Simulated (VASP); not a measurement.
# InPt3 (Pm-3m) in VASP: notebook

The runs below take InPt3 through single point, with r2SCAN.

Everything below comes from runs of VASP 6.6.1. Logs are shortened: lines on timing, memory, paths and dates and some standing lists are left out, and cuts for length are marked.

## 1. The cell of the first run

It takes space group Pm-3m (No. 221, cubic). The conventional cell has a = 4.054 Å, b = 4.054 Å, c = 4.054 Å, α = 90.00°, β = 90.00°, γ = 90.00°. Within 3.8 Å of In (site symmetry m-3m) lie 12 Pt at 2.87 Å. Pt (site symmetry 4/mmm) has 4 In at 2.87 Å and 8 Pt at 2.87 Å within 3.8 Å.

## 2. Single point, r2SCAN (16.66 Å³/atom)

Contents of POSCAR:

```
InPt3
1.0
    4.0539895416      0.0000000000      0.0000000000
    0.0000000000      4.0539895416      0.0000000000
    0.0000000000      0.0000000000      4.0539895416
In Pt
1 3
Direct
    0.0000000000      0.0000000000      0.0000000000
    0.5000000000      0.5000000000      0.0000000000
    0.0000000000      0.5000000000      0.5000000000
    0.5000000000      0.0000000000      0.5000000000
```

Contents of INCAR.step1:

```
PREC     = Accurate       # precision mode
ENCUT    = 520            # plane-wave cutoff, eV
ISMEAR   = 0              # smearing method
SIGMA    = 0.1            # smearing width, eV
LREAL    = False          # projectors in reciprocal space
LASPH    = True           # aspherical terms in the spheres
NELM     = 80             # most SCF steps
NBANDS   = 30             # bands
GGA      = PE             # functional
ALGO     = Normal         # electronic algorithm
EDIFF    = 1E-4           # SCF threshold, eV
LWAVE    = True           # write WAVECAR
LCHARG   = False          # write CHGCAR
```

Contents of INCAR.step2:

```
PREC     = Accurate       # precision mode
ENCUT    = 520            # plane-wave cutoff, eV
EDIFF    = 1E-6           # SCF threshold, eV
ISMEAR   = 0              # smearing method
SIGMA    = 0.1            # smearing width, eV
LREAL    = False          # projectors in reciprocal space
LASPH    = True           # aspherical terms in the spheres
NELM     = 80             # most SCF steps
ALGO     = Normal         # electronic algorithm
ISIF     = 2              # what is computed and relaxed
LWAVE    = False          # write WAVECAR
LCHARG   = True           # write CHGCAR
METAGGA  = R2SCAN         # meta-GGA
LMIXTAU  = True         
LELF     = True           # ELF
LVHAR    = True         
NBANDS   = 30             # bands
ISTART   = 1
```

Contents of KPOINTS:

```
Automatic mesh
0
Gamma
  10 10 10
```

Potentials or basis: VASP PAW PBE potentials, release 64 (In_d, Pt).

Launch:

```bash
$ cat potpaw_PBE.64/In_d/POTCAR potpaw_PBE.64/Pt/POTCAR > POTCAR
$ cp INCAR.step1 INCAR
$ mpirun -np 1 vasp_std > vasp.out
$ cp INCAR.step2 INCAR
$ mpirun -np 1 vasp_std > vasp.out
```

OUTCAR:

```text
PREC = Accurate
   ENCUT = 520
   EDIFF = 1E-6
   ISMEAR = 0
   LREAL = False
   LASPH = True
   NELM = 80
   ISIF = 2
   METAGGA = R2SCAN
   ISTART = 1

 ion  position               nearest neighbor table
   1  0.000  0.000  0.000-   2 2.87   3 2.87   4 2.87   3 2.87   4 2.87   2 2.87   3 2.87   3 2.87
                             2 2.87   4 2.87   4 2.87   2 2.87
   2  0.500  0.500  0.000-   1 2.87   3 2.87   4 2.87   3 2.87   4 2.87   1 2.87   4 2.87   4 2.87
                             1 2.87   3 2.87   3 2.87   1 2.87
   3  0.000  0.500  0.500-   1 2.87   2 2.87   4 2.87   1 2.87   2 2.87   1 2.87   4 2.87   1 2.87
                             2 2.87   4 2.87   2 2.87   4 2.87
   4  0.500  0.000  0.500-   1 2.87   2 2.87   3 2.87   1 2.87   2 2.87   2 2.87   3 2.87   2 2.87
                             1 2.87   3 2.87   1 2.87   3 2.87

  LATTYP: Found a simple cubic cell.
 ALAT       =     4.0539895416

  Lattice vectors:

 A1 = (   4.0539895416,   0.0000000000,   0.0000000000)
 A2 = (   0.0000000000,   4.0539895416,   0.0000000000)
 A3 = (   0.0000000000,   0.0000000000,   4.0539895416)

Analysis of symmetry for initial positions (statically):
=====================================================================
 Subroutine PRICEL returns:
 Original cell was already a primitive cell.

 Routine SETGRP: Setting up the symmetry group for a
 simple cubic supercell.

 Subroutine GETGRP returns: Found 48 space group operations
 (whereof 48 operations were pure point group operations)
 out of a pool of 48 trial point group operations.

The static configuration has the point symmetry O_h .

Analysis of symmetry for dynamics (positions and initial velocities):
=====================================================================
 Subroutine PRICEL returns:
 Original cell was already a primitive cell.

 Routine SETGRP: Setting up the symmetry group for a
 simple cubic supercell.

 Subroutine GETGRP returns: Found 48 space group operations
 (whereof 48 operations were pure point group operations)
 out of a pool of 48 trial point group operations.

The dynamic configuration has the point symmetry O_h .

 Subroutine INISYM returns: Found 48 space group operations
 (whereof 48 operations are pure point group operations),
 and found     1 'primitive' translations

----------------------------------------------------------------------------------------

                                     Primitive cell

  volume of cell :      66.6266

  direct lattice vectors                    reciprocal lattice vectors
     4.053989542  0.000000000  0.000000000     0.246670592  0.000000000  0.000000000
     0.000000000  4.053989542  0.000000000     0.000000000  0.246670592  0.000000000
     0.000000000  0.000000000  4.053989542     0.000000000  0.000000000  0.246670592

  length of vectors
     4.053989542  4.053989542  4.053989542     0.246670592  0.246670592  0.246670592

  position of ions in fractional coordinates (direct lattice)
     0.000000000  0.000000000  0.000000000
     0.500000000  0.500000000  0.000000000
     0.000000000  0.500000000  0.500000000
     0.500000000  0.000000000  0.500000000

  ion indices of the primitive-cell ions
   primitive index   ion index
                 1           1
                 2           2
                 3           3
                 4           4

----------------------------------------------------------------------------------------

 KPOINTS: Automatic mesh

Automatic generation of k-mesh.
 Grid dimensions read from file:
 generate k-points for:   10   10   10

 Generating k-lattice:

  Cartesian coordinates                     Fractional coordinates (reciprocal lattice)
     0.024667059  0.000000000  0.000000000     0.100000000  0.000000000  0.000000000
     0.000000000  0.024667059  0.000000000     0.000000000  0.100000000  0.000000000
     0.000000000  0.000000000  0.024667059     0.000000000  0.000000000  0.100000000

  Length of vectors
     0.024667059  0.024667059  0.024667059

  Shift w.r.t. Gamma in fractional coordinates (k-lattice)
     0.000000000  0.000000000  0.000000000

 Subroutine IBZKPT returns following result:
 ===========================================

 Found     56 irreducible k-points:

 Following reciprocal coordinates:
            Coordinates               Weight
  0.000000  0.000000  0.000000      1.000000
  0.100000  0.000000  0.000000      6.000000
  0.200000  0.000000  0.000000      6.000000
  0.300000  0.000000  0.000000      6.000000
  0.400000  0.000000  0.000000      6.000000
  0.500000  0.000000  0.000000      3.000000
[... 16 lines left out ...]
  0.200000  0.100000  0.100000     24.000000
  0.300000  0.100000  0.100000     24.000000
 [... further k-points ...]
   k-points           NKPTS =     56   k-points in BZ     NKDIM =     56   number of bands    NBANDS=     30
   number of dos      NEDOS =    301   number of ions     NIONS =      4
   total plane-waves  NPLWV =  27000
   dimension x,y,z NGX =    30 NGY =   30 NGZ =   30
   dimension x,y,z NGXF=    60 NGYF=   60 NGZF=   60
   ions per type =               1   3
   NGX,Y,Z   is equivalent  to a cutoff of  12.30, 12.30, 12.30 a.u.
   NGXF,Y,Z  is equivalent  to a cutoff of  24.60, 24.60, 24.60 a.u.
 SYSTEM =  unknown system
   PREC   = accura    normal or accurate (medium, high low for compatibility)
   ISTART =      1    job   : 0-new  1-cont  2-samecut
   ICHARG =      0    charge: 1-file 2-atom 10-const
   ISPIN  =      1    spin polarized calculation?
   LNONCOLLINEAR =      F non collinear calculations
   LSORBIT =      F    spin-orbit coupling
   LASPH  =      T    aspherical Exc in radial PAW
   ENCUT  =  520.0 eV  38.22 Ry    6.18 a.u.   7.54  7.54  7.54*2*pi/ulx,y,z
   NELM   =     80;   NELMIN=  2; NELMDL=  0     # of ELM steps
   EDIFF  = 0.1E-05   stopping-criterion for ELM
   LREAL  =      F    real-space projection
   EDIFFG = 0.1E-04   stopping-criterion for IOM
   NSW    =      0    number of steps for IOM
   IBRION =     -1    ionic relax: 0-MD 1-quasi-New 2-CG
   NFREE  =      0    steps in history (QN), initial steepest desc. (CG)
   ISIF   =      2    stress and relaxation
   ISYM   =      2    0-nonsym 1-usesym 2-fastsym
   POTIM  = 0.5000    time-step for ionic-motion
   TEBEG  =    0.0;   TEEND  =   0.0 temperature during run
   PSTRESS=    0.0 pullay stress
   NELECT =      43.0000    total number of electrons
   NUPDOWN=      -1.0000    fix difference up-down
   EMIN   =  10.00;   EMAX   =-10.00  energy-range for DOS
   EFERMI =   0.00;   METHOD = LEGACY
   ISMEAR =     0;   SIGMA  =   0.10  broadening in eV -4-tet -1-fermi 0-gaus
   EFERMI_NEDOS =   21; number of points for ismear=-14 and -15
   IALGO  =     38    algorithm
   IMIX   =      4    mixing-type and parameters
     AMIX     =   0.40;   BMIX     =  1.00
     AMIX_MAG =   1.60;   BMIX_MAG =  1.00
  volume/ion in A,a.u.               =      16.66       112.40
  Fermi-wavevector in a.u.,A,eV,Ry     =   1.414756  2.673502 27.232549  2.001536
  Thomas-Fermi vector in A             =   2.536266
   LORBIT       =      0    0 simple, 1 ext, 2 COOP (PROOUT), +10 PAW based schemes
   METAGGA = R2SCAN    functional components
   LHFCALC =     F    Hartree Fock is set to
   AEXX    =    0.0000 exact exchange contribution
   IVDW    =     0    specifies the selected vdW correction
   LEPSILON=     F    determine dielectric tensor
   LRPA    =     F    only Hartree local field effects (RPA)
 non-spin polarized calculation
 Gauss-broadening in eV      SIGMA  =   0.10
  energy-cutoff  :      520.00
  volume of cell :       66.63
 maximum number of plane-waves:      1856
   NGX = 15   NGY = 15   NGZ = 15

 number of electron      42.9999982 magnetization

 Free energy of the ion-electron system (eV)
  ---------------------------------------------------
  ext. energy  EPLUGINS =         0.00000000
  ---------------------------------------------------
  free energy    TOTEN  =      -178.77523557 eV

  energy without entropy =     -178.76114105  energy(sigma->0) =     -178.76818831

 E-fermi :  10.1441     XC(G=0): -13.8606

 val. band max:       10.1416288723   @ k =   0.3000   0.2000   0.1000
 cond. band min:      10.1450989123   @ k =   0.2000   0.2000   0.0000
 fundamental gap:      0.0034700400
 Fermi energy:        10.1440827746

 k-point     1 :       0.0000    0.0000    0.0000
  band No.  band energies     occupation
      1      -4.7080      2.00000
      2      -4.7080      2.00000
      3      -4.6643      2.00000
      4      -4.6643      2.00000
      5      -4.6643      2.00000
      6      -0.2646      2.00000
[... 22 lines left out ...]
     29      19.7957      0.00000
     30      19.7957      0.00000

 k-point     2 :       0.1000    0.0000    0.0000
  band No.  band energies     occupation
      1      -4.7028      2.00000
      2      -4.6968      2.00000
      3      -4.6630      2.00000
      4      -4.6596      2.00000
      5      -4.6596      2.00000
      6      -0.1442      2.00000
[... 22 lines left out ...]
     29      19.8402      0.00000
     30      20.0707      0.00000

 k-point     3 :       0.2000    0.0000    0.0000
  band No.  band energies     occupation
      1      -4.6892      2.00000
      2      -4.6671      2.00000
      3      -4.6596      2.00000
      4      -4.6472      2.00000
      5      -4.6472      2.00000
      6       0.2129      2.00000
[... 22 lines left out ...]
     29      19.5635      0.00000
     30      20.1461      0.00000

 k-point     4 :       0.3000    0.0000    0.0000
  band No.  band energies     occupation
      1      -4.6724      2.00000
      2      -4.6555      2.00000
      3      -4.6317      2.00000
      4      -4.6317      2.00000
      5      -4.6303      2.00000
      6       0.7927      2.00000
[... 22 lines left out ...]
     29      19.4852      0.00000
     30      20.0145      0.00000

 k-point     5 :       0.4000    0.0000    0.0000
  band No.  band energies     occupation
      1      -4.6589      2.00000
      2      -4.6521      2.00000
      3      -4.6192      2.00000
      4      -4.6192      2.00000
      5      -4.6005      2.00000
      6       1.5633      2.00000
[... 22 lines left out ...]
     29      19.0781      0.00000
     30      20.3878      0.00000
[... 526 lines left out ...]
     29      19.8963      0.00000
     30      19.8963      0.00000

 k-point    22 :       0.1000    0.1000    0.1000
  band No.  band energies     occupation
      1      -4.6862      2.00000
      2      -4.6862      2.00000
      3      -4.6538      2.00000
      4      -4.6538      2.00000
      5      -4.6534      2.00000
      6       0.0934      2.00000
[... 22 lines left out ...]
     29      20.1153      0.00000
     30      20.1153      0.00000

 k-point    23 :       0.2000    0.1000    0.1000
  band No.  band energies     occupation
      1      -4.6777      2.00000
      2      -4.6636      2.00000
      3      -4.6484      2.00000
      4      -4.6415      2.00000
      5      -4.6414      2.00000
      6       0.4436      2.00000
[... 22 lines left out ...]
     29      19.3108      0.00000
     30      20.7093      0.00000

 k-point    24 :       0.3000    0.1000    0.1000
  band No.  band energies     occupation
      1      -4.6637      2.00000
      2      -4.6514      2.00000
      3      -4.6364      2.00000
      4      -4.6298      2.00000
      5      -4.6158      2.00000
      6       1.0097      2.00000
[... 22 lines left out ...]
     29      20.2481      0.00000
     30      20.9966      0.00000

 [... further k-points ...]

------------------------ aborting loop because EDIFF is reached ----------------------------------------

  FORCE on cell =-STRESS in cart. coord.  units (eV):
  Direction    XX          YY          ZZ          XY          YZ          ZX
  --------------------------------------------------------------------------------------
  -------------------------------------------------------------------------------------
  Total       -2.2474691     -2.2474691     -2.2474691     -0.0000000     -0.0000000      0.0000000
  in kB      -54.0451147    -54.0451147    -54.0451147     -0.0000000     -0.0000000      0.0000000
  external PRESSURE =     -54.0451147 kB  Pullay stress =       0.0000000 kB

 VOLUME and BASIS-vectors are now :
 -----------------------------------------------------------------------------
  energy-cutoff  :      520.00
  volume of cell :       66.63
      direct lattice vectors                 reciprocal lattice vectors
     4.053989542  0.000000000  0.000000000     0.246670592  0.000000000  0.000000000
     0.000000000  4.053989542  0.000000000     0.000000000  0.246670592  0.000000000
     0.000000000  0.000000000  4.053989542     0.000000000  0.000000000  0.246670592

 POSITION                                       TOTAL-FORCE (eV/Angst)
 -----------------------------------------------------------------------------------
      0.00000      0.00000      0.00000         0.000000      0.000000      0.000000
      2.02699      2.02699      0.00000         0.000000      0.000000      0.000000
      0.00000      2.02699      2.02699         0.000000      0.000000      0.000000
      2.02699      0.00000      2.02699         0.000000      0.000000      0.000000
 -----------------------------------------------------------------------------------
    total drift:                                0.000000      0.000000     -0.000000

  FREE ENERGIE OF THE ION-ELECTRON SYSTEM (eV)
  ---------------------------------------------------
  free  energy   TOTEN  =      -178.7752355703 eV

  energy  without entropy=     -178.7611410548  energy(sigma->0) =     -178.76818831
```

Wall time 2.7 min (1 thread of Intel Xeon 6975P-C (Granite Rapids), shared host); peak memory 0.24 GiB.

Results:

| Property | Result |
| --- | --- |
| Free energy | -178.7752 eV |
| Pressure | -5.4 GPa |
| Band gap on the k mesh | zero (an odd number of electrons rules out a gap without spin polarisation) |

Caveat: the cell stands under tension; the PAW data sets were made with another functional, which shifts forces and pressure a little; spin-orbit coupling is left out, which moves the levels of the heavy elements.

## 3. Single point, r2SCAN (17.14 Å³/atom)

This run uses another cell than the first one, of 17.14 Å³/atom.

Contents of POSCAR:

```
InPt3
1.0
    4.0929726017      0.0000000000      0.0000000000
    0.0000000000      4.0929726017      0.0000000000
    0.0000000000      0.0000000000      4.0929726017
In Pt
1 3
Direct
    0.0000000000      0.0000000000      0.0000000000
    0.5000000000      0.5000000000      0.0000000000
    0.0000000000      0.5000000000      0.5000000000
    0.5000000000      0.0000000000      0.5000000000
```

Contents of INCAR.step1:

```
  ALGO = Normal
  EDIFF = 1E-4
  ENCUT = 520
  GGA = PE
  ISMEAR = 0
  LASPH = True
  LCHARG = False
  LREAL = False
  LWAVE = True
  NBANDS = 30
  NELM = 100
  PREC = Accurate
  SIGMA = 0.1
```

Contents of INCAR.step2:

```
  ALGO = Normal
  EDIFF = 1E-6
  ENCUT = 520
  ISIF = 2
  ISMEAR = 0
  ISTART = 1
  LASPH = True
  LCHARG = False
  LMIXTAU = True
  LREAL = False
  LWAVE = False
  METAGGA = R2SCAN
  NBANDS = 30
  NELM = 100
  PREC = Accurate
  SIGMA = 0.1
```

Contents of KPOINTS:

```
k-points
0
Gamma
  10 10 10
```

Potentials or basis: VASP PAW PBE potentials, release 64 (In_d, Pt).

Launch:

```bash
$ cat potpaw_PBE.64/In_d/POTCAR potpaw_PBE.64/Pt/POTCAR > POTCAR
$ cp INCAR.step1 INCAR
$ mpirun -np 1 vasp_std > vasp.out
$ cp INCAR.step2 INCAR
$ mpirun -np 1 vasp_std > vasp.out
```

Run time: 3 min. Hardware: 1 thread of Intel Xeon 6975P-C (Granite Rapids), shared host; peak memory 0.24 GiB.

It converged, with:

| Item | Value |
| --- | --- |
| Free energy | -178.6794 eV |
| Pressure | -10.4 GPa |
| Band gap on the k mesh | zero (an odd number of electrons rules out a gap without spin polarisation) |

Levels at points of the mesh, in eV from the Fermi level:
| k point | band 18 | band 19 | band 20 | band 21 | band 22 | band 23 | band 24 | band 25 | band 26 | band 27 |
| --- | --- | --- | --- | --- | --- | --- | --- | --- | --- | --- |
| (0.00, 0.00, 0.00) | -0.05 | 0.46 | 0.46 | 0.46 | 0.58 | 0.58 | 0.58 | 5.42 | 6.78 | 6.78 |
| (0.50, 0.00, 0.00) | -1.88 | -1.88 | -1.80 | -0.78 | 0.46 | 4.04 | 5.85 | 5.85 | 6.32 | 6.32 |
| (0.50, 0.50, 0.00) | -2.22 | -1.78 | -1.54 | -1.41 | -0.49 | 1.42 | 1.42 | 7.32 | 9.00 | 9.03 |
| (0.50, 0.50, 0.50) | -1.62 | -1.50 | -1.50 | 0.04 | 0.04 | 0.04 | 0.09 | 3.01 | 4.06 | 4.06 |

Caveat: the cell stands under tension; the PAW data sets were made with another functional, which shifts forces and pressure a little; spin-orbit coupling is left out, which moves the levels of the heavy elements.
